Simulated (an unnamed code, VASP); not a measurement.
# ZnSe (Stilleite) in two plane-wave programs, part 2 of 2

Wanted: the spread between two codes on one cell, functional and k mesh. The structure shown is the end of the unnamed-code relaxation below.

VASP 6.6.1 and the unnamed code.

So far. Step 6 (VASP: single point, PBE, pair 2): The run ends at a pressure of -0.04 GPa.

## Step 7: Differences

What differs besides the data sets and the points named for the pairs above, as far as they apply: the data sets hold 28 valence electrons in the unnamed code (on its PAW soft_1 files) and 18 in VASP. Total energies have different zeros and are not compared.

Compared:

| quantity | unnamed code | VASP | difference |
| --- | --- | --- | --- |
| pressure (GPa) | -0.24 | -0.04 | -0.20 |
| gap on the k mesh (eV) | 1.108 | 1.112 | -0.004 |

A gap on the mesh is an upper bound, since the band edges may lie between its points.

## Step 8: unnamed code: relaxation, PBE

This run makes the geometry at which the two programs are then compared. The cell compared in this pair holds 47.50 Å³, against 47.31 Å³ for the pair before.

The structure compared here is the end of the unnamed-code relaxation.

input.yaml

```yaml
crystal:
  lattice:
    - [0.0285153208, 2.8951254627, 2.8501228052]
    - [2.8951254627, 0.0285153208, 2.8501228052]
    - [2.9236407834, 2.9236407834, -1.0e-10]
  atoms:
    - { symbol: Zn, position: [-0.0007805137, -0.0007805137, 0.0007805137] }
    - { symbol: Se, position: [0.7507805137, 0.7507805137, 0.7492194863] }
  conventional_axes: [[0, 0, 1], [1, -1, 0], [1, 1, -1]]
kpoints:
  mp_grid: { grid: [12, 12, 12] }
hamiltonian:
  xc: pbe
  pseudopotentials: { kind: paw, paw: { folder: soft_1 } }
scf:
  occupations: { method: gaussian, width: 0.02 }
output:
  forces: true
  stress: true
  eigenvalues: true
relax:
  adjacent_minimum: "off"
  f_tol: 0.001
  max_steps: 60
  cell: { stress_tol: 0.01, fix: [a, angles] }
```

On the command line:

```
dft run input.yaml --threads 4 --pin off --max-ram 10240MiB --backend cpu --events-out ev --progress --plain --runs-dir out
```

Numbers of over 12 decimals in the logs are rounded to 6 here.

The program printed:

```text
[...]
Crystal: 2 atoms, lattice volume = 47.773 Å³
Basis set: ecut = 420 eV, 933 PW (Γ), exchange–correlation on 60×60×60 points (8 copies of the dense FFT grid, shifted against one another)
Bands: 18, of which v1, the nominal top of the filled ones, is band 14 counted from 1 (13 counted from 0)
Symmetry: 4 space group operations
[...]
k-points: 280 of 1728 (time reversal used)
[...]
--- Relaxed structure (4 steps of the walk, 4 accepted, 1 SCFs on fresh bases) ---
[...]
cell:  # Å, volume = 47.5003 Å³
    - [0.028371, 2.895270, 2.833544]
    - [2.895270, 0.028371, 2.833544]
    - [2.9236407834, 2.9236407834, -1.0128951808071787e-10]
  atoms:
    - { symbol: Zn, position: [-0.00153156, -0.00153156, 0.00153156] }
    - { symbol: Se, position: [0.751532, 0.751532, 0.748468] }
[key lines of the parts left out:]
SCF converged after 6 iterations
Free energy (F): -8789.544467 eV
Fermi energy:    6.557232 eV
P = ⅓ Tr σ = -0.4729 GPa (-4.729 kbar)
```

Elapsed: 26 s, on 4 threads of Arm Neoverse V2, shared host; peak memory 0.59 GiB.

## Step 9: VASP: single point, PBE, pair 3

The same cell, functional, mesh and smearing now go to VASP, with its own data sets.

INCAR

```
SYSTEM = ZnSe
PREC = Accurate
ENCUT = 500
EDIFF = 1E-06
NELM = 120
ISMEAR = 0
SIGMA = 0.02
LREAL = .FALSE.
ALGO = Normal
GGA = PE
NBANDS = 15
LORBIT = 11
LWAVE = .FALSE.
LCHARG = .FALSE.
ISIF = 2
LASPH = .TRUE.
GGA_COMPAT = .FALSE.
EFERMI = MIDGAP
KPAR = 2
```

POSCAR

```
ZnSe
1.0
    0.0283709993      2.8952697842      2.8335435545
    2.8952697842      0.0283709993      2.8335435545
    2.9236407834      2.9236407834     -0.0000000001
Zn Se
1 1
Direct
    0.9984684373      0.9984684373      0.0015315627
    0.7515315627      0.7515315627      0.7484684373
```

KPOINTS

```
Automatic mesh
0
Gamma
12 12 12
0 0 0
```

PAW data sets: Zn and Se (PBE family, release 64).

On the command line:

```
mpirun -np 2 vasp_std
```

The program printed:

```text
[... set-up lines as in an earlier step ...]
 entering main loop
       N       E                     dE             d eps       ncg     rms          rms(c)
DAV:   1     0.859453029792E+02    0.85945E+02   -0.86509E+03  8408   0.132E+03
DAV:   2    -0.839277438055E+00   -0.86785E+02   -0.82060E+02  9352   0.254E+02
DAV:   3    -0.627452228094E+01   -0.54352E+01   -0.54132E+01 10213   0.630E+01
DAV:   4    -0.631996470896E+01   -0.45442E-01   -0.45437E-01 10031   0.628E+00
[...]
DAV:  11    -0.602941121244E+01   -0.77767E-05   -0.27427E-05  9604   0.374E-02    0.526E-03
DAV:  12    -0.602941240612E+01   -0.11937E-05   -0.26453E-06 10899   0.103E-02    0.340E-03
DAV:  13    -0.602941248545E+01   -0.79330E-07   -0.58344E-07  7352   0.627E-03
   1 F= -.60294125E+01 E0= -.60294125E+01  d E =0.000000E+00
```

Parts of OUTCAR (step 9):

```text
  Total       -0.1497597     -0.1497597      0.0589098     -0.2116044      0.0000000      0.0000000
  in kB       -5.0513714     -5.0513714      1.9870195     -7.1373831      0.0000000      0.0000000
  external PRESSURE =      -2.7052411 kB  Pullay stress =       0.0000000 kB

 POSITION                                       TOTAL-FORCE (eV/Angst)
 -----------------------------------------------------------------------------------
      2.92364      2.92364      5.65841        -0.000000     -0.000000     -0.000298
      4.38546      4.38546      4.25899         0.000000      0.000000      0.000298
 -----------------------------------------------------------------------------------
    total drift:                                0.000004      0.000004      0.001315

  FREE ENERGIE OF THE ION-ELECTRON SYSTEM (eV)
  ---------------------------------------------------
  free  energy   TOTEN  =        -6.0294124855 eV

  energy  without entropy=       -6.0294124855  energy(sigma->0) =       -6.02941249

[... 1 part as in an earlier step ...]

[... 2 further parts left out ...]
[key lines of the parts left out:]
E-fermi :   1.8356
```

The run ends at a pressure of -0.27 GPa, with forces up to 3.0e-4 eV/Å.

## Step 10: Side by side

What differs besides the data sets and the points named for the pairs above, as far as they apply: the data sets hold 28 valence electrons in the unnamed code (on its PAW soft_1 files) and 18 in VASP. Total energies have different zeros and are not compared.

Compared:

| quantity | unnamed code | VASP | difference |
| --- | --- | --- | --- |
| pressure (GPa) | -0.47 | -0.27 | -0.20 |
| gap on the k mesh (eV) | 1.068 | 1.072 | -0.004 |

A gap on the mesh is an upper bound, since the band edges may lie between its points.

## Step 11: What came out

```
difference in gap on the k mesh (single point, PBE, pair 1) : -0.0043 eV
difference in gap on the k mesh (single point, PBE, pair 2) : -0.0041 eV
difference in gap on the k mesh (single point, PBE, pair 3) : -0.0041 eV
```

The difference in gap on the k mesh is -0.0043 eV (single point, PBE, pair 1), within the 0.08 eV picked in this series as the mark of a large difference. The data sets hold unlike numbers of valence electrons (28 in the unnamed code and 18 in VASP), so part of the differences may come from the potentials. 7 further pairs of this series are not shown here. Such differences can come from data sets, numerical settings and the points named under the comparisons, not from the functional's error against experiment.

[Lines on the potential files, build, host, timing and source positions are cut from VASP's logs without a mark.]

[Logs are printed without paths, hosts, clocks, repeated set-up lines and the standing remarks that a program may print on its own settings, such as how far it seeks lower states.]

[Hosts, paths, dates, database ids (printed as entryN), source tags and the programs' standing remarks are cut or masked in the printed files.]

[VASP runs that did not converge can be left out without a line of their own.]
